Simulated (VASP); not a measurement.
Energy against volume of Ag (fcc). These are PW91 GGA, VASP's PBE PAW potentials (set 64) (plane waves; VASP 6.6.1) values and carry that method's errors.

```
V (Å³/atom)  E (eV/atom)
-----------  -----------
16.755          -2.72479
17.290          -2.74117
17.825          -2.74613
18.359          -2.74193
18.894          -2.73063
```

Task: Fit a third-order Birch-Murnaghan equation of state.

Result: 
```json
{
  "volume_per_atom": "17.83 Å³/atom",
  "bulk_modulus": "90.4 GPa",
  "pressure_derivative_of_the_bulk_modulus": "6.83",
  "lattice_constant_a": "414.7 pm"
}
```

Measured: bulk modulus 110 GPa at 0 K (computed value off by -17.9 %), as given by H. Levämäki et al., Physical Review B (2014), arXiv:1402.3671 [corrected for temperature and zero-point phonon effects]; a 4.062 Å at 0 K (computed value off by +2.1 %), as given by Daniel Mejia-Rodriguez et al., Physical Review B (2018), arXiv:1807.09216 [static lattice: zero-point anharmonic expansion removed].

The compound is Ag in the fcc structure. It was relaxed first.
